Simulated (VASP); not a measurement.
# DyTe (Fm-3m) in VASP: a series of runs, part 6 of 6

VASP 6.6.1. The steps go on from the part before.

## (50) Equation of state, PBE, collinear spin, ferromagnetic start, 27.41 Å³/atom

INCAR reads:

```
SYSTEM = DyTe
PREC     = Low            ! precision mode
ENCUT    = 460            ! plane-wave cutoff, eV
EDIFF    = 1E-6           ! SCF threshold, eV
ISMEAR   = 0              ! smearing method
SIGMA    = 0.05           ! smearing width, eV
LREAL    = .FALSE.        ! projectors in reciprocal space
LASPH    = .TRUE.         ! aspherical terms in the spheres
NELM     = 100            ! most SCF steps
ALGO     = Normal         ! electronic algorithm
ISIF     = 2              ! what is computed and relaxed
LWAVE    = .FALSE.        ! write WAVECAR
LCHARG   = .FALSE.        ! write CHGCAR
ISPIN    = 2              ! spin polarisation
MAGMOM   = 5 0            ! initial moments
LORBIT   = 11             ! projections on sites
LMAXMIX  = 6              ! l up to which the mixer works
GGA      = PE             ! functional
ADDGRID  = .FALSE.
```

KPOINTS reads:

```
Automatic mesh
0
G
  7 7 7
  0 0 0
```

POSCAR reads:

```
DyTe
1.0
    0.0000000000      3.0152302195      3.0152302195
    3.0152302195      0.0000000000      3.0152302195
    3.0152302195      3.0152302195      0.0000000000
Dy Te
1 1
Direct
    0.0000000000      0.0000000000      0.0000000000
    0.5000000000      0.5000000000      0.5000000000
```

Launch:

```console
> cat potpaw_PBE.64/Dy/POTCAR potpaw_PBE.64/Te/POTCAR > POTCAR
> mpirun -np 1 vasp_std > vasp.out
```

Run time: 31 s. Hardware: 1 thread of Intel Xeon Platinum 8559C (Emerald Rapids), shared host; peak memory 0.15 GiB.

These settings aren't checked as converged: the numbers below hold their error.

What came out:

| Property | Result |
| --- | --- |
| Free energy | -13.9469 eV |
| Pressure | 7.3 GPa |
| Band gap on the k mesh | none (metal or under the smearing width) |
| Net moment | 4.39 μB per cell |
| Site moments | Dy +4.34; Te -0.02 μB |
| Valence electrons inside the program's atomic spheres | Dy 17.89; Te 3.57 |

Caveat: the magnetic or orbital state may not be the lowest; spin-orbit coupling is left out, which moves the levels of the heavy elements; without U or exact exchange the f levels are misplaced, which can shift volumes.

## (51) Equation of state, PBE, collinear spin, ferromagnetic start, 29.11 Å³/atom

INCAR is that of step 50.

KPOINTS is that of step 50.

POSCAR reads:

```
DyTe
1.0
    0.0000000000      3.0761603773      3.0761603773
    3.0761603773      0.0000000000      3.0761603773
    3.0761603773      3.0761603773      0.0000000000
Dy Te
1 1
Direct
    0.0000000000      0.0000000000      0.0000000000
    0.5000000000      0.5000000000      0.5000000000
```

Potentials or basis: VASP PAW PBE potentials, release 64 (Dy, Te).

Launch:

```console
> cat potpaw_PBE.64/Dy/POTCAR potpaw_PBE.64/Te/POTCAR > POTCAR
> mpirun -np 1 vasp_std > vasp.out
```

Run time: 28 s. Hardware: 1 thread of Intel Xeon Platinum 8559C (Emerald Rapids), shared host; peak memory 0.15 GiB.

These settings aren't checked as converged: the numbers below hold their error.

Results:

```
Free energy                                           : -14.0723 eV
Pressure                                              : 3.8 GPa
Band gap on the k mesh                                : none (metal or under the smearing width)
Net moment                                            : 4.38 μB per cell
Site moments                                          : Dy +4.33; Te -0.02 μB
Valence electrons inside the program's atomic spheres : Dy 17.85; Te 3.54
```

Caveat: the magnetic or orbital state may not be the lowest; spin-orbit coupling is left out, which moves the levels of the heavy elements; without U or exact exchange the f levels are misplaced, which can shift volumes.

## (52) Equation of state, PBE, collinear spin, ferromagnetic start, 27.41 Å³/atom

Edit INCAR of step 51 so:

```diff
@@ -1,3 +1,3 @@
 SYSTEM = DyTe
-PREC     = Low            ! precision mode
+PREC     = Normal         ! precision mode
 ENCUT    = 460            ! plane-wave cutoff, eV
```

KPOINTS is that of step 51.

POSCAR reads:

```
DyTe
1.0
    0.0000000000      3.0152302195      3.0152302195
    3.0152302195      0.0000000000      3.0152302195
    3.0152302195      3.0152302195      0.0000000000
Dy Te
1 1
Direct
    0.0000000000      0.0000000000      0.0000000000
    0.5000000000      0.5000000000      0.5000000000
```

Launch:

```console
> cat potpaw_PBE.64/Dy/POTCAR potpaw_PBE.64/Te/POTCAR > POTCAR
> mpirun -np 1 vasp_std > vasp.out
```

Wall time 56 s (1 thread of Intel Xeon Platinum 8559C (Emerald Rapids), shared host); peak memory 0.17 GiB.

These settings aren't checked as converged: the numbers below hold their error.

What came out:

```yaml
Free_energy: -13.9458 eV
Pressure: 7.7 GPa
Band_gap_on_the_k_mesh: none (metal or under the smearing width)
Net_moment: 4.38 μB per cell
Site_moments: Dy +4.35; Te -0.02 μB
Valence_electrons_inside_the_program's_atomic_spheres: Dy 17.89; Te 3.57
```

Caveat: the magnetic or orbital state may not be the lowest; spin-orbit coupling is left out, which moves the levels of the heavy elements; without U or exact exchange the f levels are misplaced, which can shift volumes.

## (53) Equation of state, PBE, collinear spin, ferromagnetic start, 29.11 Å³/atom

INCAR is that of step 52.

KPOINTS is that of step 52.

POSCAR reads:

```
DyTe
1.0
    0.0000000000      3.0761603773      3.0761603773
    3.0761603773      0.0000000000      3.0761603773
    3.0761603773      3.0761603773      0.0000000000
Dy Te
1 1
Direct
    0.0000000000      0.0000000000      0.0000000000
    0.5000000000      0.5000000000      0.5000000000
```

Launch:

```console
> cat potpaw_PBE.64/Dy/POTCAR potpaw_PBE.64/Te/POTCAR > POTCAR
> mpirun -np 1 vasp_std > vasp.out
```

It took 43 s on 1 thread of Intel Xeon Platinum 8559C (Emerald Rapids), shared host; peak memory 0.18 GiB.

These settings aren't checked as converged: the numbers below hold their error.

What came out:

```
Free energy                                           : -14.0706 eV
Pressure                                              : 3.8 GPa
Band gap on the k mesh                                : none (metal or under the smearing width)
Net moment                                            : 4.38 μB per cell
Site moments                                          : Dy +4.33; Te -0.02 μB
Valence electrons inside the program's atomic spheres : Dy 17.85; Te 3.54
```

Caveat: the magnetic or orbital state may not be the lowest; spin-orbit coupling is left out, which moves the levels of the heavy elements; without U or exact exchange the f levels are misplaced, which can shift volumes.

## (54) Equation of state, PBE, collinear spin, ferromagnetic start, 27.41 Å³/atom

Edit INCAR of step 53 so:

```diff
@@ -1,3 +1,3 @@
 SYSTEM = DyTe
-PREC     = Normal         ! precision mode
+PREC     = Accurate       ! precision mode
 ENCUT    = 460            ! plane-wave cutoff, eV
@@ -6,3 +6,3 @@
 SIGMA    = 0.05           ! smearing width, eV
-LREAL    = .FALSE.        ! projectors in reciprocal space
+LREAL    = Auto         
 LASPH    = .TRUE.         ! aspherical terms in the spheres
```

KPOINTS is that of step 53.

POSCAR reads:

```
DyTe
1.0
    0.0000000000      3.0152302195      3.0152302195
    3.0152302195      0.0000000000      3.0152302195
    3.0152302195      3.0152302195      0.0000000000
Dy Te
1 1
Direct
    0.0000000000      0.0000000000      0.0000000000
    0.5000000000      0.5000000000      0.5000000000
```

Potentials or basis: VASP PAW PBE potentials, release 64 (Dy, Te).

Launch:

```console
> cat potpaw_PBE.64/Dy/POTCAR potpaw_PBE.64/Te/POTCAR > POTCAR
> mpirun -np 1 vasp_std > vasp.out
```

Run time: 98 s. Hardware: 1 thread of Intel Xeon Platinum 8559C (Emerald Rapids), shared host; peak memory 0.2 GiB.

These settings aren't checked as converged: the numbers below hold their error.

Results:

```yaml
Free_energy: -13.9465 eV
Pressure: 7.7 GPa
Band_gap_on_the_k_mesh: none (metal or under the smearing width)
Net_moment: 4.38 μB per cell
Site_moments: Dy +4.35; Te -0.02 μB
Valence_electrons_inside_the_program's_atomic_spheres: Dy 17.89; Te 3.57
```

Caveat: the magnetic or orbital state may not be the lowest; spin-orbit coupling is left out, which moves the levels of the heavy elements; without U or exact exchange the f levels are misplaced, which can shift volumes.

## (55) The reference run

An earlier run on the cell as given: functional PBE; potentials or basis VASP PAW PBE potentials, release 64 (Dy, Te); cutoff 520 eV; k mesh 8 × 8 × 8; occupations fermi-dirac, width 0.05 eV; collinear spin, ferromagnetic start; starting moments [5.0, 0.0] μB.

- Pressure: 5.8 GPa
- Band gap on the k mesh: none (metal or under the smearing width)
- Net moment: 4.41 μB per cell
- Site moments: Dy +4.35; Te -0.02 μB
- Valence electrons inside the program's atomic spheres: Dy 17.86; Te 3.55

## (56) Summary

```tsv
task	level	potentials or basis	U	fixed moment (μB)	cell	k mesh	cutoff (eV)	smearing	k mesh for the DOS	occupations for the DOS	other keys	pressure (GPa)	moment (μB)
density of states	PBEsol+U	VASP PAW PBE potentials, release 64 (Dy_3, Te), 4f in core	Dy f U = 6 eV	3	volume scaled by 1.08	5 × 5 × 5	600	gaussian 0.01 eV	8 × 8 × 8	tetrahedron	ENCUT = 600	-	3.00
single point	SCAN+rVV10+U	VASP PAW PBE potentials, release 64 (Dy_3, Te), 4f in core	Dy f U = 5 eV	4	as given	5 × 5 × 5	520	fermi-dirac 0.05 eV	-	-	-	2.0	4.00
single point	PBE	VASP PAW PBE potentials, release 64 (Dy, Te)	-	-	as given	8 × 8 × 8	520	fermi-dirac 0.05 eV	-	-	-	5.8	4.41
```

Alike in all rows: spin collinear, ferromagnetic start.

Caveats: the magnetic or orbital state may not be the lowest; spin-orbit coupling is left out, which moves the levels of the heavy elements; the moment is held away from its start (some runs); U is put on an f shell that these potentials keep in the core, so it has next to no effect (some runs); the PAW data sets were made with another functional, which shifts forces and pressure a little (some runs); the 4f electrons are frozen in the core as for a trivalent ion, so they carry no moment and show no levels (some runs); the total moment is fixed, so each spin has its own Fermi level (some runs).

Absolute energies hang on the potentials; compare differences alone.
